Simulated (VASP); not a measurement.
# SrNi2As2: the relaxed cell at several levels of theory, part 3 of 3

Which functional gives which lattice for SrNi2As2? The starting structure is a computed structure from the Materials Project. The first relaxation on each setting starts from this cell expanded by 3 % in volume.

VASP 6.6.1.

Results so far: PBEsol 17.17 Å³ an atom; LDA 16.62 Å³ an atom; PBE 18.23 Å³ an atom; PBEsol + D3(BJ) 16.38 Å³ an atom; r2SCAN 18.29 Å³ an atom.

## Step 7: Relaxation with r2SCAN + rVV10

Level of this step: r2SCAN with rVV10, spin-polarised from a ferromagnetic start; plane waves and PAW (Sr_sv, As, Ni) (VASP).

rVV10 adds a nonlocal correlation energy for dispersion. This run starts from the cell of an earlier relaxation, which isn't shown; the restart sets up the plane waves anew.

File INCAR:

```
SYSTEM = SrNi2As2
PREC = Accurate
ENCUT = 450
EDIFF = 1E-06
NELM = 100
ISMEAR = 1
SIGMA = 0.15
LREAL = .FALSE.
ALGO = Normal
METAGGA = R2SCAN
LUSE_VDW = .TRUE.
IVDW_NL = 2
BPARAM = 11.95
CPARAM = 0.0093
LASPH = .TRUE.
NBANDS = 30
ISPIN = 2
MAGMOM = 0 0 0 1 1
LMAXMIX = 4
LORBIT = 11
LWAVE = .FALSE.
LCHARG = .FALSE.
KPAR = 16
IBRION = 2
NSW = 50
ISIF = 3
EDIFFG = -0.006
```

File POSCAR:

```
SrNi2As2
1.0
    0.0000000000     -4.0651330266      0.0000000000
   -4.0651330266      0.0000000000      0.0000000000
    2.0325665133     -2.0325665133     -5.4591840508
Sr As Ni
1 2 2
Direct
    0.0000000000      0.0000000000      0.0000000000
    0.3553624995      0.6446375005      0.2892750011
    0.6446375005      0.3553624995      0.7107249989
    0.2500000000      0.2500000000      0.5000000000
    0.7500000000      0.7500000000      0.5000000000
```

File KPOINTS:

```
Automatic mesh
0
Gamma
8 8 8
0 0 0
```

The projector-augmented-wave data sets are Sr_sv, As and Ni (PBE family, release 64).

Started as:

```sh
> mpirun -np 16 vasp_std
```

Log:

```text
[banner, memory and clock lines left out]
running   16 mpi-ranks, on    1 nodes
[...]
[... a notice as in an earlier step ...]

|                                                                             |
|               ----> ADVICE to this user running VASP <----                  |
|                                                                             |
|     You have switched on vdW-DFT.                                           |
|     This routine was written and supplied by Jiri Klimes. We recommend      |
|     that you carefully read and cite the following publications:            |
|       J. Klimes, D.R. Bowler, A. Michelides                                 |
|          J. Phys.: Cond Matt. 22 022201 (2010)                              |
|       J. Klimes, D.R. Bowler, A. Michelides                                 |
|          Phys. Rev. B. 83, 195131 (2011)                                    |
|     and references therein.                                                 |
[...]
Total rVV10 correction in eV:      0.9367701    46.3494558
Total rVV10 correction in eV:      0.9367701    46.3494558
Total rVV10 correction in eV:      0.9367701    46.3494558
Total rVV10 correction in eV:      0.9367701    46.3494558
Total rVV10 correction in eV:      0.9367447    46.3494558
Total rVV10 correction in eV:      0.9367447    46.3494558
Total rVV10 correction in eV:      0.9367447    46.3494558
Total rVV10 correction in eV:      0.9367447    46.3494558
Total rVV10 correction in eV:      0.9367447    46.3494558
Total rVV10 correction in eV:      0.9367447    46.3494558
Total rVV10 correction in eV:      0.9367447    46.3494558
Total rVV10 correction in eV:      0.9367447    46.3494558
Total rVV10 correction in eV:      0.9367447    46.3494558
Total rVV10 correction in eV:      0.9367447    46.3494558
Total rVV10 correction in eV:      0.9367447    46.3494558
Total rVV10 correction in eV:      0.9367447    46.3494558
Total rVV10 correction in eV:      0.9367447    46.3494558
Total rVV10 correction in eV:      0.9367447    46.3494558
Total rVV10 correction in eV:      0.9367447    46.3494558
Total rVV10 correction in eV:      0.9367447    46.3494558
   1 F= -.71174175E+02 E0= -.71174420E+02  d E =-.711742E+02  mag=     0.0014
[...]
reached required accuracy - stopping structural energy minimisation
```

Run time: 2 min. Hardware: 16 MPI ranks of Intel Xeon 6975P-C (Granite Rapids), shared host; peak memory 8.8 GiB.

From OUTCAR (step 7):

```text
  Total        0.0126555      0.0126555      0.0141399      0.0000000      0.0000000      0.0000000
  in kB        0.2247566      0.2247566      0.2511182      0.0000000      0.0000000      0.0000000
  external PRESSURE =       0.2335438 kB  Pullay stress =       0.0000000 kB

 POSITION                                       TOTAL-FORCE (eV/Angst)
 -----------------------------------------------------------------------------------
      0.00000      0.00000      0.00000        -0.000000     -0.000000      0.000000
     -2.03257     -2.03257     -1.57921        -0.000000      0.000000     -0.001401
     -0.00000     -4.06513     -3.87998         0.000000     -0.000000      0.001401
      0.00000     -2.03257     -2.72959        -0.000000      0.000000      0.000000
     -2.03257     -4.06513     -2.72959         0.000000     -0.000000      0.000000
 -----------------------------------------------------------------------------------
    total drift:                               -0.000000     -0.000000     -0.000000

  FREE ENERGIE OF THE ION-ELECTRON SYSTEM (eV)
  ---------------------------------------------------
  free  energy   TOTEN  =       -71.1741749066 eV

  energy  without entropy=      -71.1749112956  energy(sigma->0) =      -71.17442037

 magnetization (x)
# of ion       s       p       d       tot
------------------------------------------
    1        0.000   0.000   0.000   0.000
    2        0.000   0.000  -0.000   0.000
    3        0.000   0.000  -0.000   0.000
    4        0.000   0.000   0.001   0.001
    5        0.000   0.000   0.001   0.001
--------------------------------------------------
tot          0.000   0.000   0.001   0.001

[... 2 parts as in an earlier step ...]

[... 2 further parts left out ...]
[key lines of the parts left out:]
E-fermi :   6.1023
```

With r2SCAN + rVV10 the relaxed cell holds 18.043 Å³ an atom, -1.06 % against the starting cell, with a = 4.065 Å and c = 10.918 Å. That is +5.08 % from PBEsol.

## Step 8: Relaxation with vdW-DF-cx

vdW-DF-cx takes its exchange from the same plasmon model as its correlation. This run starts from the cell of an earlier relaxation, which isn't shown; the restart sets up the plane waves anew.

INCAR: that of step 7 with these lines changed.

```diff
@@ -9,7 +9,5 @@
 ALGO = Normal
-METAGGA = R2SCAN
+GGA = CX
+AGGAC = 0
 LUSE_VDW = .TRUE.
-IVDW_NL = 2
-BPARAM = 11.95
-CPARAM = 0.0093
 LASPH = .TRUE.
```

File POSCAR:

```
SrNi2As2
1.0
    0.0000000000     -4.1329387481      0.0000000000
   -4.1329387481      0.0000000000      0.0000000000
    2.0664693740     -2.0664693740     -5.0876836945
Sr As Ni
1 2 2
Direct
    0.0000000000      0.0000000000      0.0000000000
    0.3624328585      0.6375671415      0.2751342830
    0.6375671415      0.3624328585      0.7248657170
    0.2500000000      0.2500000000      0.5000000000
    0.7500000000      0.7500000000      0.5000000000
```

KPOINTS is that of step 7.

Started as:

```sh
> mpirun -np 16 vasp_std
```

Log:

```text
[banner, memory and clock lines left out]
running   16 mpi-ranks, on    1 nodes
[...]
[... a notice as in an earlier step ...]

 [... a notice as in an earlier step ...]

 [... a notice as in an earlier step ...]

 LDA part: xc-table for (Slater+PW92), standard interpolation
 POSCAR, INCAR and KPOINTS ok, starting setup
[...]
entering main loop
       N       E                     dE             d eps       ncg     rms          rms(c)
DAV:   1     0.275503774399E+03    0.27550E+03   -0.16363E+04  7080   0.128E+03
DAV:   2     0.293696877138E+01   -0.27257E+03   -0.26021E+03  7290   0.305E+02
DAV:   3    -0.171253245111E+02   -0.20062E+02   -0.19463E+02  8534   0.920E+01
DAV:   4    -0.178914016588E+02   -0.76608E+00   -0.76017E+00 11432   0.153E+01
[...]
DAV:  14    -0.156303684131E+02    0.16048E-03   -0.40777E-04  9654   0.260E-01    0.605E-02
DAV:  15    -0.156303715135E+02   -0.31004E-05   -0.83987E-05 10934   0.627E-02    0.317E-02
DAV:  16    -0.156303719461E+02   -0.43264E-06   -0.41977E-06  7816   0.110E-02
[...]
3 F= -.15630161E+02 E0= -.15631463E+02  d E =0.211336E-03  mag=    -0.0000
   5 F= -.15630382E+02 E0= -.15631694E+02  d E =-.974796E-05  mag=     0.0000
   7 F= -.15630387E+02 E0= -.15631700E+02  d E =-.152646E-04  mag=     0.0000
   9 F= -.15630388E+02 E0= -.15631701E+02  d E =-.158914E-04  mag=     0.0000
  11 F= -.15630055E+02 E0= -.15631367E+02  d E =0.333335E-03  mag=    -0.0000
  13 F= -.15630387E+02 E0= -.15631700E+02  d E =0.104588E-05  mag=    -0.0000
  15 F= -.15630392E+02 E0= -.15631706E+02  d E =-.439201E-05  mag=    -0.0000
  17 F= -.15630069E+02 E0= -.15631374E+02  d E =0.323161E-03  mag=    -0.0000
  19 F= -.15630395E+02 E0= -.15631706E+02  d E =-.256028E-05  mag=     0.0000
  21 F= -.15630399E+02 E0= -.15631710E+02  d E =-.629736E-05  mag=     0.0000
  23 F= -.15630163E+02 E0= -.15631477E+02  d E =0.235279E-03  mag=     0.0000
  25 F= -.15630398E+02 E0= -.15631711E+02  d E =0.193687E-06  mag=     0.0000
  26 F= -.15630400E+02 E0= -.15631712E+02  d E =-.150274E-05  mag=    -0.0000
  27 F= -.15630386E+02 E0= -.15631698E+02  d E =0.138900E-04  mag=    -0.0000
 trial-energy change:    0.000014  1 .order   -0.000014   -0.000033    0.000004
 step:   0.1154(harm=  0.1154)  dis= 0.00002  next Energy=   -15.630415 (dE=-0.146E-04)
 reached required accuracy - stopping structural energy minimisation
```

The job ended after 15 min (16 MPI ranks; peak memory 10 GiB; 3.2 h of CPU time).

OUTCAR, selected parts (step 8):

```text
  Total       -0.0130769     -0.0130769     -0.0119495      0.0000000      0.0000000     -0.0000000
  in kB       -0.2410356     -0.2410356     -0.2202556      0.0000000      0.0000000     -0.0000000
  external PRESSURE =      -0.2341089 kB  Pullay stress =       0.0000000 kB

 POSITION                                       TOTAL-FORCE (eV/Angst)
 -----------------------------------------------------------------------------------
     -0.00000     -0.00000     -0.00000         0.000000      0.000000      0.000000
     -2.06751     -2.06751     -1.39859        -0.000000      0.000000     -0.005249
     -0.00000     -4.13502     -3.68508         0.000000     -0.000000      0.005249
     -0.00000     -2.06751     -2.54184         0.000000     -0.000000     -0.000000
     -2.06751     -4.13502     -2.54184        -0.000000      0.000000      0.000000
 -----------------------------------------------------------------------------------
    total drift:                               -0.000000     -0.000000     -0.000000

  FREE ENERGIE OF THE ION-ELECTRON SYSTEM (eV)
  ---------------------------------------------------
  free  energy   TOTEN  =       -15.6303861397 eV

  energy  without entropy=      -15.6343223774  energy(sigma->0) =      -15.63169822

 magnetization (x)
# of ion       s       p       d       tot
------------------------------------------
    1        0.000  -0.000   0.000  -0.000
    2       -0.000  -0.000   0.000  -0.000
    3       -0.000  -0.000   0.000  -0.000
    4       -0.000   0.000   0.000   0.000
    5       -0.000   0.000   0.000   0.000
--------------------------------------------------
tot         -0.000  -0.000   0.000  -0.000

[... 2 parts as in an earlier step ...]

[... 2 further parts left out ...]
[key lines of the parts left out:]
E-fermi :   6.3990
```

With vdW-DF-cx the relaxed cell holds 17.385 Å³ an atom, -4.67 % against the starting cell, with a = 4.135 Å and c = 10.167 Å. That is +1.24 % from PBEsol.

## Step 9: All runs side by side

| level | volume (Å³/atom) | against the starting cell (%) | a (Å) | c (Å) | pressure left (GPa) | core minutes |
| --- | --- | --- | --- | --- | --- | --- |
| PBEsol | 17.171 | -5.84 | 4.116 | 10.1355 | 0.04 | 122.0 |
| LDA | 16.622 | -8.85 | 4.0765 | 10.0025 | -0.01 | 103.0 |
| PBE | 18.23 | -0.03 | 4.1679 | 10.4943 | -0.01 | 106.0 |
| PBEsol + D3(BJ) | 16.381 | -10.17 | 4.0702 | 9.8878 | -0.01 | 66.7 |
| r2SCAN | 18.293 | 0.31 | 4.072 | 11.0321 | 0.03 | 75.7 |
| r2SCAN + rVV10 | 18.043 | -1.06 | 4.0651 | 10.9184 | 0.02 | 271.0 |
| vdW-DF-cx | 17.385 | -4.67 | 4.135 | 10.1673 | -0.02 | 530.0 |

Core minutes are wall time times ranks, summed over the relaxations behind a row (those for a bulk modulus apart), on shared hosts.

## Step 10: Outcome

```
volume, PBEsol          : 17.17 Å³/atom
volume, LDA             : 16.62 Å³/atom
volume, PBE             : 18.23 Å³/atom
volume, PBEsol + D3(BJ) : 16.38 Å³/atom
volume, r2SCAN          : 18.29 Å³/atom
volume, r2SCAN + rVV10  : 18.04 Å³/atom
volume, vdW-DF-cx       : 17.38 Å³/atom
```

**Reading.** Across 7 levels the volume of SrNi2As2 spans 11.7 %, from 16.38 Å³ an atom (PBEsol + D3(BJ)) to 18.29 Å³ (r2SCAN). Adding D3(BJ) to PBEsol changes the volume by -4.6 %. Adding rVV10 to r2SCAN changes the volume by -1.4 %. All runs keep the symmetry of the start, so they can't find a distortion of lower symmetry. Further runs on this material are not shown.

[Lines on the potential files, build, host, timing and source positions are cut from VASP's logs without a mark.]

[Logs are printed without paths, hosts, clocks, repeated set-up lines and the standing remarks that a program may print on its own settings, such as how far it seeks lower states.]

[Hosts, paths, dates, database ids (printed as entryN), source tags and the programs' standing remarks are cut or masked in the printed files.]
